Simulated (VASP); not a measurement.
# SrAs2Ru2 (I4/mmm) in VASP: single point with PBEsol

Aim: the single point of SrAs2Ru2 with PBEsol.

All numbers are computed with VASP 6.6.1; they aren't measurements. Logs are shortened: lines on timing, memory, paths and dates and some standing lists are left out, and cuts for length are marked.

**1. The cell of the first run**

The structure is tetragonal, space group I4/mmm (No. 139). The conventional cell has a = 4.161 Å, b = 4.161 Å, c = 11.004 Å, α = 90.00°, β = 90.00°, γ = 90.00°. Sr (site symmetry 4/mmm) has 10 As at 3.32 to 3.97 Å and 8 Ru at 3.45 Å and 4 Sr at 4.16 Å within 4.4 Å. As (site symmetry 4mm) has 4 Ru at 2.41 Å and 1 As at 3.07 Å and 4 Sr at 3.32 Å within 3.4 Å. Within 3.2 Å of Ru (site symmetry -4m2) lie 4 As at 2.41 Å and 4 Ru at 2.94 Å.

**2. Single point, PBEsol**

Input file INCAR:

```
PREC = Accurate
ENCUT = 520
EDIFF = 1E-6
ISMEAR = 0
SIGMA = 0.3
LREAL = False
LASPH = True
NELM = 100
ALGO = Normal
ISIF = 2
LWAVE = False
LCHARG = True
GGA = PS
LELF = True
LVHAR = True
NBANDS = 32
LUSENCCL = False
```

Input file KPOINTS:

```
regular mesh
0
Gamma
  12 12 12
```

Input file POSCAR:

```
SrAs2Ru2
1.0
   -2.0806767205      2.0806767205      5.5017622787
    2.0806767205     -2.0806767205      5.5017622787
    2.0806767205      2.0806767205     -5.5017622787
Sr As Ru
1 2 2
Direct
    0.0000000000      0.0000000000      0.0000000000
    0.6393216841      0.6393216841      0.0000000000
    0.3606783159      0.3606783159      0.0000000000
    0.2500000000      0.7500000000      0.5000000000
    0.7500000000      0.2500000000      0.5000000000
```

Potentials or basis: VASP PAW PBE potentials, release 64 (Sr_sv, As, Ru_pv).

Run with:

```bash
$ cat potpaw_PBE.64/Sr_sv/POTCAR potpaw_PBE.64/As/POTCAR potpaw_PBE.64/Ru_pv/POTCAR > POTCAR
$ mpirun -np 1 vasp_std > vasp.out
```

OUTCAR:

```text
PREC = Accurate
   ENCUT = 520
   EDIFF = 1E-6
   ISMEAR = 0
   LREAL = False
   LASPH = True
   NELM = 100
   ISIF = 2
   GGA = PS

 ion  position               nearest neighbor table
   1  0.000  0.000  0.000-   2 3.32   2 3.32   2 3.32   3 3.32   2 3.32   3 3.32   3 3.32   3 3.32
                             5 3.45   5 3.45   4 3.45   4 3.45   5 3.45   4 3.45   4 3.45   5 3.45
   2  0.639  0.639  0.000-   4 2.41   5 2.41   4 2.41   5 2.41   1 3.32   1 3.32   1 3.32   1 3.32
                             1 3.97
   3  0.361  0.361  0.000-   4 2.41   5 2.41   4 2.41   5 2.41   1 3.32   1 3.32   1 3.32   1 3.32
                             1 3.97
   4  0.250  0.750  0.500-   3 2.41   2 2.41   3 2.41   2 2.41   5 2.94   5 2.94   5 2.94   5 2.94
                             1 3.45   1 3.45   1 3.45   1 3.45
   5  0.750  0.250  0.500-   3 2.41   2 2.41   3 2.41   2 2.41   4 2.94   4 2.94   4 2.94   4 2.94
                             1 3.45   1 3.45   1 3.45   1 3.45

  LATTYP: Found a body centered tetragonal cell.
 ALAT       =     4.1613534410
 C/A-ratio  =     2.6442177319

  Lattice vectors:

 A1 = (  -2.0806767205,   2.0806767205,   5.5017622787)
 A2 = (   2.0806767205,  -2.0806767205,   5.5017622787)
 A3 = (   2.0806767205,   2.0806767205,  -5.5017622787)

Analysis of symmetry for initial positions (statically):
=====================================================================
 Subroutine PRICEL returns:
 Original cell was already a primitive cell.

 Routine SETGRP: Setting up the symmetry group for a
 body centered tetragonal supercell.

 Subroutine GETGRP returns: Found 16 space group operations
 (whereof 16 operations were pure point group operations)
 out of a pool of 16 trial point group operations.

The static configuration has the point symmetry D_4h.

Analysis of symmetry for dynamics (positions and initial velocities):
=====================================================================
 Subroutine PRICEL returns:
 Original cell was already a primitive cell.

 Routine SETGRP: Setting up the symmetry group for a
 body centered tetragonal supercell.

 Subroutine GETGRP returns: Found 16 space group operations
 (whereof 16 operations were pure point group operations)
 out of a pool of 16 trial point group operations.

The dynamic configuration has the point symmetry D_4h.

 Subroutine INISYM returns: Found 16 space group operations
 (whereof 16 operations are pure point group operations),
 and found     1 'primitive' translations

----------------------------------------------------------------------------------------

                                     Primitive cell

  volume of cell :      95.2733

  direct lattice vectors                    reciprocal lattice vectors
    -2.080676721  2.080676721  5.501762279     0.000000000  0.240306433  0.090879972
     2.080676721 -2.080676721  5.501762279     0.240306433  0.000000000  0.090879972
     2.080676721  2.080676721 -5.501762279     0.240306433  0.240306433  0.000000000

  length of vectors
     6.239216249  6.239216249  6.239216249     0.256917011  0.256917011  0.339844616

  position of ions in fractional coordinates (direct lattice)
     0.000000000  0.000000000  0.000000000
     0.639321684  0.639321684  0.000000000
     0.360678316  0.360678316  0.000000000
     0.250000000  0.750000000  0.500000000
     0.750000000  0.250000000  0.500000000

  ion indices of the primitive-cell ions
   primitive index   ion index
                 1           1
                 2           2
                 3           3
                 4           4
                 5           5

----------------------------------------------------------------------------------------

 KPOINTS: regular mesh

Automatic generation of k-mesh.
 Grid dimensions read from file:
 generate k-points for:   12   12   12

 Generating k-lattice:

  Cartesian coordinates                     Fractional coordinates (reciprocal lattice)
     0.000000000  0.020025536  0.007573331     0.083333333  0.000000000  0.000000000
     0.020025536  0.000000000  0.007573331     0.000000000  0.083333333  0.000000000
     0.020025536  0.020025536  0.000000000     0.000000000  0.000000000  0.083333333

  Length of vectors
     0.021409751  0.021409751  0.028320385

  Shift w.r.t. Gamma in fractional coordinates (k-lattice)
     0.000000000  0.000000000  0.000000000

 Subroutine IBZKPT returns following result:
 ===========================================

 Found    163 irreducible k-points:

 Following reciprocal coordinates:
            Coordinates               Weight
  0.000000  0.000000  0.000000      1.000000
  0.083333  0.000000  0.000000      8.000000
  0.166667  0.000000  0.000000      8.000000
  0.250000  0.000000  0.000000      8.000000
  0.333333  0.000000  0.000000      8.000000
  0.416667  0.000000  0.000000      8.000000
[... 16 lines left out ...]
  0.500000  0.166667  0.000000     16.000000
 -0.416667  0.166667  0.000000     16.000000
 [... further k-points ...]
   k-points           NKPTS =    163   k-points in BZ     NKDIM =    163   number of bands    NBANDS=     32
   number of dos      NEDOS =    301   number of ions     NIONS =      5
   total plane-waves  NPLWV = 110592
   dimension x,y,z NGX =    48 NGY =   48 NGZ =   48
   dimension x,y,z NGXF=    96 NGYF=   96 NGZF=   96
   ions per type =               1   2   2
   NGX,Y,Z   is equivalent  to a cutoff of  12.79, 12.79, 12.79 a.u.
   NGXF,Y,Z  is equivalent  to a cutoff of  25.58, 25.58, 25.58 a.u.
 SYSTEM =  unknown system
   PREC   = accura    normal or accurate (medium, high low for compatibility)
   ISTART =      0    job   : 0-new  1-cont  2-samecut
   ICHARG =      2    charge: 1-file 2-atom 10-const
   ISPIN  =      1    spin polarized calculation?
   LNONCOLLINEAR =      F non collinear calculations
   LSORBIT =      F    spin-orbit coupling
   LASPH  =      T    aspherical Exc in radial PAW
   ENCUT  =  520.0 eV  38.22 Ry    6.18 a.u.  11.60 11.60 11.60*2*pi/ulx,y,z
   NELM   =    100;   NELMIN=  2; NELMDL= -5     # of ELM steps
   EDIFF  = 0.1E-05   stopping-criterion for ELM
   LREAL  =      F    real-space projection
   EDIFFG = 0.1E-04   stopping-criterion for IOM
   NSW    =      0    number of steps for IOM
   IBRION =     -1    ionic relax: 0-MD 1-quasi-New 2-CG
   NFREE  =      0    steps in history (QN), initial steepest desc. (CG)
   ISIF   =      2    stress and relaxation
   ISYM   =      2    0-nonsym 1-usesym 2-fastsym
   POTIM  = 0.5000    time-step for ionic-motion
   TEBEG  =    0.0;   TEEND  =   0.0 temperature during run
   PSTRESS=    0.0 pullay stress
   NELECT =      48.0000    total number of electrons
   NUPDOWN=      -1.0000    fix difference up-down
   EMIN   =  10.00;   EMAX   =-10.00  energy-range for DOS
   EFERMI =   0.00;   METHOD = LEGACY
   ISMEAR =     0;   SIGMA  =   0.30  broadening in eV -4-tet -1-fermi 0-gaus
   EFERMI_NEDOS =   21; number of points for ismear=-14 and -15
   IALGO  =     38    algorithm
   IMIX   =      4    mixing-type and parameters
     AMIX     =   0.40;   BMIX     =  1.00
     AMIX_MAG =   1.60;   BMIX_MAG =  1.00
  volume/ion in A,a.u.               =      19.05       128.59
  Fermi-wavevector in a.u.,A,eV,Ry     =   1.302661  2.461673 23.088092  1.696927
  Thomas-Fermi vector in A             =   2.433715
   LORBIT       =      0    0 simple, 1 ext, 2 COOP (PROOUT), +10 PAW based schemes
   GGA     = PS    functional components
   LHFCALC =     F    Hartree Fock is set to
   AEXX    =    0.0000 exact exchange contribution
   IVDW    =     0    specifies the selected vdW correction
   LEPSILON=     F    determine dielectric tensor
   LRPA    =     F    only Hartree local field effects (RPA)
 non-spin polarized calculation
 Gauss-broadening in eV      SIGMA  =   0.30
  energy-cutoff  :      520.00
  volume of cell :       95.27
 maximum number of plane-waves:      2587
   NGX = 23   NGY = 23   NGZ = 23

 number of electron      48.0000006 magnetization

 Free energy of the ion-electron system (eV)
  ---------------------------------------------------
  ext. energy  EPLUGINS =         0.00000000
  ---------------------------------------------------
  free energy    TOTEN  =       -35.75966717 eV

  energy without entropy =      -35.67797011  energy(sigma->0) =      -35.71881864

 E-fermi :   7.2464     XC(G=0): -11.2996

 val. band max:        7.2437664680   @ k =  -0.4167  -0.4167   0.4167
 cond. band min:       7.2499003685   @ k =  -0.3333   0.3333   0.0000
 fundamental gap:      0.0061339005
 Fermi energy:         7.2464421086

 k-point     1 :       0.0000    0.0000    0.0000
  band No.  band energies     occupation
      1     -35.3285      2.00000
      2     -35.3285      2.00000
      3     -35.1104      2.00000
      4     -35.1104      2.00000
      5     -35.0474      2.00000
      6     -34.9892      2.00000
[... 24 lines left out ...]
     31      12.0637      0.00000
     32      12.2049      0.00000

 k-point     2 :       0.0833    0.0000    0.0000
  band No.  band energies     occupation
      1     -35.3254      2.00000
      2     -35.3249      2.00000
      3     -35.1148      2.00000
      4     -35.1142      2.00000
      5     -35.0464      2.00000
      6     -34.9902      2.00000
[... 24 lines left out ...]
     31      12.0454      0.00000
     32      12.3679      0.00000
[... 733 lines left out ...]
     31      11.9802      0.00000
     32      12.2710      0.00000

 k-point    24 :      -0.4167    0.1667    0.0000
  band No.  band energies     occupation
      1     -35.3165      2.00000
      2     -35.2681      2.00000
      3     -35.1813      2.00000
      4     -35.1321      2.00000
      5     -35.0244      2.00000
      6     -35.0114      2.00000
[... 24 lines left out ...]
     31      12.0763      0.00000
     32      12.3253      0.00000

 [... further k-points ...]

------------------------ aborting loop because EDIFF is reached ----------------------------------------

  FORCE on cell =-STRESS in cart. coord.  units (eV):
  Direction    XX          YY          ZZ          XY          YZ          ZX
  --------------------------------------------------------------------------------------
  -------------------------------------------------------------------------------------
  Total        0.2588887      0.2588887      0.1831773      0.0000000      0.0000000      0.0000000
  in kB        4.3536413      4.3536413      3.0804288      0.0000000      0.0000000      0.0000000
  external PRESSURE =       3.9292371 kB  Pullay stress =       0.0000000 kB

 VOLUME and BASIS-vectors are now :
 -----------------------------------------------------------------------------
  energy-cutoff  :      520.00
  volume of cell :       95.27
      direct lattice vectors                 reciprocal lattice vectors
    -2.080676721  2.080676721  5.501762279     0.000000000  0.240306433  0.090879972
     2.080676721 -2.080676721  5.501762279     0.240306433  0.000000000  0.090879972
     2.080676721  2.080676721 -5.501762279     0.240306433  0.240306433  0.000000000

 POSITION                                       TOTAL-FORCE (eV/Angst)
 -----------------------------------------------------------------------------------
      0.00000      0.00000      0.00000         0.000000      0.000000      0.000000
      0.00000      0.00000      7.03479         0.000000      0.000000     -0.035353
      0.00000      0.00000      3.96873         0.000000      0.000000      0.035353
      2.08068     -0.00000      2.75088         0.000000      0.000000      0.000000
     -0.00000      2.08068      2.75088        -0.000000     -0.000000      0.000000
 -----------------------------------------------------------------------------------
    total drift:                                0.000000     -0.000000      0.000000

  FREE ENERGIE OF THE ION-ELECTRON SYSTEM (eV)
  ---------------------------------------------------
  free  energy   TOTEN  =       -35.7596671699 eV

  energy  without entropy=      -35.6779701059  energy(sigma->0) =      -35.71881864
```

Run time: 7.4 min. Hardware: 1 × NVIDIA H100 80GB with 1 thread of AMD EPYC 7R13 (Zen 3), shared host; peak memory 1.6 GiB.

Results:

```yaml
Free_energy: -35.7597 eV
Pressure: 0.4 GPa
Largest_force: 0.035 eV/Å
Band_gap_on_the_k_mesh: zero (bands 24 and 25 overlap by 1.63 eV)
```

Forces on the atoms (eV/Å):
```
Sr   0.000  0.000  0.000
As   0.000  0.000 -0.035
As   0.000  0.000  0.035
Ru   0.000  0.000  0.000
Ru   0.000  0.000  0.000
```

Caveat: so wide a smearing shifts energies and pressures; the PAW data sets were made with another functional, which shifts forces and pressure a little.
